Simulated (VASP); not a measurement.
# RuRh (Cm) in VASP: further runs

The runs below take RuRh through single point, with PBEsol.

Everything below comes from runs of VASP 6.6.1. Logs are shortened: lines on timing, memory, paths and dates and some standing lists are left out, and cuts for length are marked.

**1. The cell of the first run**

Symmetry: Cm, No. 8, monoclinic system. The conventional cell has a = 4.693 Å, b = 2.709 Å, c = 4.298 Å, α = 90.00°, β = 90.00°, γ = 90.00°. Ru (site symmetry m) has 6 Rh at 2.50 to 2.79 Å and 6 Ru at 2.71 Å within 3.3 Å. Within 3.3 Å of Rh (site symmetry m) lie 6 Ru at 2.50 to 2.79 Å and 6 Rh at 2.71 Å.

**2. Single point, PBEsol (shortest bond scaled by 0.94)**

Contents of INCAR:

```
SYSTEM = RuRh
  ALGO = Normal
  EDIFF = 1E-6
  ENCUT = 520
  GGA = PS
  ISIF = 2
  ISMEAR = -1
  LASPH = .True.
  LCHARG = .False.
  LREAL = .False.
  LWAVE = .False.
  NBANDS = 22
  NELM = 60
  PREC = Accurate
  SIGMA = 0.05
```

Contents of KPOINTS:

```
k-points
0
Gamma
  13 13 7
  0 0 0
```

Contents of POSCAR:

```
RuRh
1.0
    2.7094150211      0.0000000000      0.0000000000
   -1.3547075106      2.3464222377      0.0000000000
    0.0000000000      0.0000000000      4.2983681000
Ru Rh
1 1
Direct
   -0.0100000000     -0.0200000000      0.4850000000
    0.6766666667      0.3533333333      0.0150000000
```

Potentials or basis: VASP PAW PBE potentials, release 64 (Ru_pv, Rh_pv).

Launch:

```sh
$ cat potpaw_PBE.64/Ru_pv/POTCAR potpaw_PBE.64/Rh_pv/POTCAR > POTCAR
$ mpirun -np 1 vasp_std > vasp.out
```

OUTCAR:

```text
SYSTEM = RuRh
   EDIFF = 1E-6
   ENCUT = 520
   GGA = PS
   ISIF = 2
   ISMEAR = -1
   LASPH = .True.
   LREAL = .False.
   NELM = 60
   PREC = Accurate

 ion  position               nearest neighbor table
   1  0.990  0.980  0.485-   2 2.50   2 2.59   2 2.59   2 2.71   2 2.79   2 2.79
   2  0.677  0.353  0.015-   1 2.50   1 2.59   1 2.59   1 2.71   1 2.79   1 2.79

  LATTYP: Found a hexagonal cell.
 ALAT       =     2.7094150211
 C/A-ratio  =     1.5864561415

  Lattice vectors:

 A1 = (   2.7094150211,   0.0000000000,   0.0000000000)
 A2 = (  -1.3547075106,   2.3464222377,   0.0000000000)
 A3 = (   0.0000000000,   0.0000000000,   4.2983681000)

Analysis of symmetry for initial positions (statically):
=====================================================================
 Subroutine PRICEL returns:
 Original cell was already a primitive cell.

 Routine SETGRP: Setting up the symmetry group for a
 hexagonal supercell.

 Subroutine GETGRP returns: Found  2 space group operations
 (whereof  2 operations were pure point group operations)
 out of a pool of 24 trial point group operations.

The static configuration has the point symmetry C_1h.

Analysis of symmetry for dynamics (positions and initial velocities):
=====================================================================
 Subroutine PRICEL returns:
 Original cell was already a primitive cell.

 Routine SETGRP: Setting up the symmetry group for a
 hexagonal supercell.

 Subroutine GETGRP returns: Found  2 space group operations
 (whereof  2 operations were pure point group operations)
 out of a pool of 24 trial point group operations.

The dynamic configuration has the point symmetry C_1h.

 Subroutine INISYM returns: Found  2 space group operations
 (whereof  2 operations are pure point group operations),
 and found     1 'primitive' translations

----------------------------------------------------------------------------------------

                                     Primitive cell

  volume of cell :      27.3266

  direct lattice vectors                    reciprocal lattice vectors
     2.709415021  0.000000000  0.000000000     0.369083360  0.213090377  0.000000000
    -1.354707511  2.346422238  0.000000000     0.000000000  0.426180755  0.000000000
     0.000000000  0.000000000  4.298368100     0.000000000  0.000000000  0.232646432

  length of vectors
     2.709415021  2.709415021  4.298368100     0.426180755  0.426180755  0.232646432

  position of ions in fractional coordinates (direct lattice)
     0.990000000  0.980000000  0.485000000
     0.676666667  0.353333333  0.015000000

  ion indices of the primitive-cell ions
   primitive index   ion index
                 1           1
                 2           2

----------------------------------------------------------------------------------------

 KPOINTS: k-points

Automatic generation of k-mesh.
 Grid dimensions read from file:
 generate k-points for:   13   13    7

 Generating k-lattice:

  Cartesian coordinates                     Fractional coordinates (reciprocal lattice)
     0.028391028  0.016391567  0.000000000     0.076923077 -0.000000000  0.000000000
     0.000000000  0.032783135  0.000000000     0.000000000  0.076923077  0.000000000
     0.000000000  0.000000000  0.033235205     0.000000000  0.000000000  0.142857143

  Length of vectors
     0.032783135  0.032783135  0.033235205

  Shift w.r.t. Gamma in fractional coordinates (k-lattice)
     0.000000000  0.000000000  0.000000000

 Subroutine IBZKPT returns following result:
 ===========================================

 Found    322 irreducible k-points:

 Following reciprocal coordinates:
            Coordinates               Weight
  0.000000  0.000000  0.000000      1.000000
  0.076923  0.000000  0.000000      4.000000
  0.000000  0.076923  0.000000      2.000000
  0.153846  0.000000  0.000000      4.000000
  0.000000  0.153846  0.000000      2.000000
  0.230769 -0.000000  0.000000      4.000000
[... 16 lines left out ...]
 -0.076923  0.384615  0.000000      4.000000
 -0.384615  0.307692  0.000000      4.000000
 [... further k-points ...]
   k-points           NKPTS =    322   k-points in BZ     NKDIM =    322   number of bands    NBANDS=     22
   number of dos      NEDOS =    301   number of ions     NIONS =      2
   total plane-waves  NPLWV =  12800
   dimension x,y,z NGX =    20 NGY =   20 NGZ =   32
   dimension x,y,z NGXF=    40 NGYF=   40 NGZF=   64
   ions per type =               1   1
   NGX,Y,Z   is equivalent  to a cutoff of  12.27, 12.27, 12.38 a.u.
   NGXF,Y,Z  is equivalent  to a cutoff of  24.54, 24.54, 24.75 a.u.
 SYSTEM =  RuRh
   PREC   = accura    normal or accurate (medium, high low for compatibility)
   ISTART =      0    job   : 0-new  1-cont  2-samecut
   ICHARG =      2    charge: 1-file 2-atom 10-const
   ISPIN  =      1    spin polarized calculation?
   LNONCOLLINEAR =      F non collinear calculations
   LSORBIT =      F    spin-orbit coupling
   LASPH  =      T    aspherical Exc in radial PAW
   ENCUT  =  520.0 eV  38.22 Ry    6.18 a.u.   5.04  5.04  7.99*2*pi/ulx,y,z
   NELM   =     60;   NELMIN=  2; NELMDL= -5     # of ELM steps
   EDIFF  = 0.1E-05   stopping-criterion for ELM
   LREAL  =      F    real-space projection
   EDIFFG = 0.1E-04   stopping-criterion for IOM
   NSW    =      0    number of steps for IOM
   IBRION =     -1    ionic relax: 0-MD 1-quasi-New 2-CG
   NFREE  =      0    steps in history (QN), initial steepest desc. (CG)
   ISIF   =      2    stress and relaxation
   ISYM   =      2    0-nonsym 1-usesym 2-fastsym
   POTIM  = 0.5000    time-step for ionic-motion
   TEBEG  =    0.0;   TEEND  =   0.0 temperature during run
   PSTRESS=    0.0 pullay stress
   NELECT =      29.0000    total number of electrons
   NUPDOWN=      -1.0000    fix difference up-down
   EMIN   =  10.00;   EMAX   =-10.00  energy-range for DOS
   EFERMI =   0.00;   METHOD = LEGACY
   ISMEAR =    -1;   SIGMA  =   0.05  broadening in eV -4-tet -1-fermi 0-gaus
   EFERMI_NEDOS =   21; number of points for ismear=-14 and -15
   IALGO  =     38    algorithm
   IMIX   =      4    mixing-type and parameters
     AMIX     =   0.40;   BMIX     =  1.00
     AMIX_MAG =   1.60;   BMIX_MAG =  1.00
  volume/ion in A,a.u.               =      13.66        92.20
  Fermi-wavevector in a.u.,A,eV,Ry     =   1.669856  3.155571 37.938752  2.788420
  Thomas-Fermi vector in A             =   2.755456
   LORBIT       =      0    0 simple, 1 ext, 2 COOP (PROOUT), +10 PAW based schemes
   GGA     = PS    functional components
   LHFCALC =     F    Hartree Fock is set to
   AEXX    =    0.0000 exact exchange contribution
   IVDW    =     0    specifies the selected vdW correction
   LEPSILON=     F    determine dielectric tensor
   LRPA    =     F    only Hartree local field effects (RPA)
 non-spin polarized calculation
  energy-cutoff  :      520.00
  volume of cell :       27.33
 maximum number of plane-waves:       752
   NGX = 11   NGY = 11   NGZ = 15

 number of electron      29.0000003 magnetization

 Free energy of the ion-electron system (eV)
  ---------------------------------------------------
  ext. energy  EPLUGINS =         0.00000000
  ---------------------------------------------------
  free energy    TOTEN  =       -18.13673848 eV

  energy without entropy =      -18.11702366  energy(sigma->0) =      -18.12688107

 E-fermi :  12.3858     XC(G=0): -14.2397

 val. band max:       12.3855839726   @ k =   0.3077   0.0000   0.2857
 cond. band min:      12.3861647955   @ k =  -0.0769   0.3846   0.0000
 fundamental gap:      0.0005808229
 Fermi energy:        12.3857818653

 k-point     1 :       0.0000    0.0000    0.0000
  band No.  band energies     occupation
      1     -34.7123      2.00000
      2     -34.2662      2.00000
      3     -34.2285      2.00000
      4     -30.6951      2.00000
      5     -30.2795      2.00000
      6     -30.2506      2.00000
[... 14 lines left out ...]
     21      27.5102      0.00000
     22      30.4544      0.00000

 k-point     2 :       0.0769    0.0000    0.0000
  band No.  band energies     occupation
      1     -34.7058      2.00000
      2     -34.2829      2.00000
      3     -34.2499      2.00000
      4     -30.6925      2.00000
      5     -30.3073      2.00000
      6     -30.2759      2.00000
[... 14 lines left out ...]
     21      27.8566      0.00000
     22      30.5981      0.00000

 k-point     3 :       0.0000    0.0769    0.0000
  band No.  band energies     occupation
      1     -34.7054      2.00000
      2     -34.2970      2.00000
      3     -34.2359      2.00000
      4     -30.6931      2.00000
      5     -30.3228      2.00000
      6     -30.2605      2.00000
[... 14 lines left out ...]
     21      27.7956      0.00000
     22      30.6541      0.00000

 k-point     4 :       0.1538    0.0000    0.0000
  band No.  band energies     occupation
      1     -34.6878      2.00000
      2     -34.3572      2.00000
      3     -34.2809      2.00000
      4     -30.6851      2.00000
      5     -30.4211      2.00000
      6     -30.3082      2.00000
[... 14 lines left out ...]
     21      28.3440      0.00000
     22      30.4548      0.00000

 k-point     5 :       0.0000    0.1538    0.0000
  band No.  band energies     occupation
      1     -34.6864      2.00000
      2     -34.3817      2.00000
      3     -34.2566      2.00000
      4     -30.6874      2.00000
      5     -30.4416      2.00000
      6     -30.2880      2.00000
[... 417 lines left out ...]
 k-point    22 :       0.3077    0.0769    0.0000
  band No.  band energies     occupation
      1     -34.6583      2.00000
      2     -34.6159      2.00000
      3     -34.3683      2.00000
      4     -30.8324      2.00000
      5     -30.6587      2.00000
      6     -30.4258      2.00000
[... 14 lines left out ...]
     21      22.9375      0.00000
     22      26.1996      0.00000

 k-point    23 :      -0.0769    0.3846    0.0000
  band No.  band energies     occupation
      1     -34.6809      2.00000
      2     -34.6114      2.00000
      3     -34.3465      2.00000
      4     -30.8520      2.00000
      5     -30.6644      2.00000
      6     -30.4082      2.00000
[... 14 lines left out ...]
     21      22.8744      0.00000
     22      26.1869      0.00000

 k-point    24 :      -0.3846    0.3077    0.0000
  band No.  band energies     occupation
      1     -34.6493      2.00000
      2     -34.6181      2.00000
      3     -34.3762      2.00000
      4     -30.8258      2.00000
      5     -30.6567      2.00000
      6     -30.4321      2.00000
[... 14 lines left out ...]
     21      22.9627      0.00000
     22      26.2379      0.00000

 [... further k-points ...]

------------------------ aborting loop because EDIFF is reached ----------------------------------------

  FORCE on cell =-STRESS in cart. coord.  units (eV):
  Direction    XX          YY          ZZ          XY          YZ          ZX
  --------------------------------------------------------------------------------------
  -------------------------------------------------------------------------------------
  Total       -0.9083797     -0.4844055      0.1513770      0.0000000      0.3811995     -0.0000000
  in kB      -53.2589645    -28.4010448      8.8753452      0.0000000     22.3500028     -0.0000000
  external PRESSURE =     -24.2615547 kB  Pullay stress =       0.0000000 kB

 VOLUME and BASIS-vectors are now :
 -----------------------------------------------------------------------------
  energy-cutoff  :      520.00
  volume of cell :       27.33
      direct lattice vectors                 reciprocal lattice vectors
     2.709415021  0.000000000  0.000000000     0.369083360  0.213090377  0.000000000
    -1.354707511  2.346422238  0.000000000     0.000000000  0.426180755  0.000000000
     0.000000000  0.000000000  4.298368100     0.000000000  0.000000000  0.232646432

 POSITION                                       TOTAL-FORCE (eV/Angst)
 -----------------------------------------------------------------------------------
      1.35471      2.29949      2.08471        -0.000000      0.578970      1.498241
      1.35471      0.82907      0.06448         0.000000     -0.578970     -1.498241
 -----------------------------------------------------------------------------------
    total drift:                               -0.000000      0.000220     -0.000100

  FREE ENERGIE OF THE ION-ELECTRON SYSTEM (eV)
  ---------------------------------------------------
  free  energy   TOTEN  =       -18.1367384763 eV

  energy  without entropy=      -18.1170236644  energy(sigma->0) =      -18.12688107
```

Wall time 2.9 min (1 thread of Intel Xeon 8259CL, shared host); peak memory 0.29 GiB.

What came out:

```yaml
Free_energy: -18.1367 eV
Pressure: -2.4 GPa
Largest_force: 1.606 eV/Å
Band_gap_on_the_k_mesh: zero (an odd number of electrons rules out a gap without spin polarisation)
```

Forces in eV/Å, atoms in the order of the input:
```
Ru   0.000  0.579  1.498
Rh   0.000 -0.579 -1.498
```

Caveat: the cell differs from its parent crystal (shortest bond scaled by 0.94); the stress differs along the axes, from -5 to 1 GPa; the PAW data sets were made with another functional, which shifts forces and pressure a little.

**3. Single point, PBEsol (shortest bond scaled by 0.94)**

Contents of INCAR:

```
ALGO = Normal
EDIFF = 1E-7
ENCUT = 520
GGA = PS
ISIF = 2
ISMEAR = -1
LASPH = True
LCHARG = False
LREAL = False
LWAVE = False
NBANDS = 22
NELM = 80
PREC = Accurate
SIGMA = 0.05
```

Contents of KPOINTS:

```
k-points
0
Gamma
  13 13 7
```

POSCAR is that of step 2.

Potentials or basis: VASP PAW PBE potentials, release 64 (Ru_pv, Rh_pv).

Launch:

```sh
$ cat potpaw_PBE.64/Ru_pv/POTCAR potpaw_PBE.64/Rh_pv/POTCAR > POTCAR
$ mpirun -np 1 vasp_std > vasp.out
```

Wall time 3.1 min (1 thread of Intel Xeon 8259CL, shared host); peak memory 0.29 GiB.

Results (log left out):

* Free energy: -18.1367 eV
* Pressure: -2.4 GPa
* Largest force: 1.606 eV/Å
* Band gap on the k mesh: zero (an odd number of electrons rules out a gap without spin polarisation)

Forces in eV/Å, atoms in the order of the input:
```
Ru   0.000  0.579  1.498
Rh   0.000 -0.579 -1.498
```

Stress tensor (GPa, compression positive):
```
-5.33  0.00  0.00
 0.00 -2.84  2.23
 0.00  2.23  0.89
```

Levels at points of the mesh, in eV from the Fermi level:
```
           k point  band 12  band 13  band 14  band 15  band 16  band 17
(0.00, 0.00, 0.00)    -2.46    -2.45    -1.79    -1.52     0.41     0.92
```

Caveat: the cell differs from its parent crystal (shortest bond scaled by 0.94); the stress differs along the axes, from -5 to 1 GPa; the PAW data sets were made with another functional, which shifts forces and pressure a little.
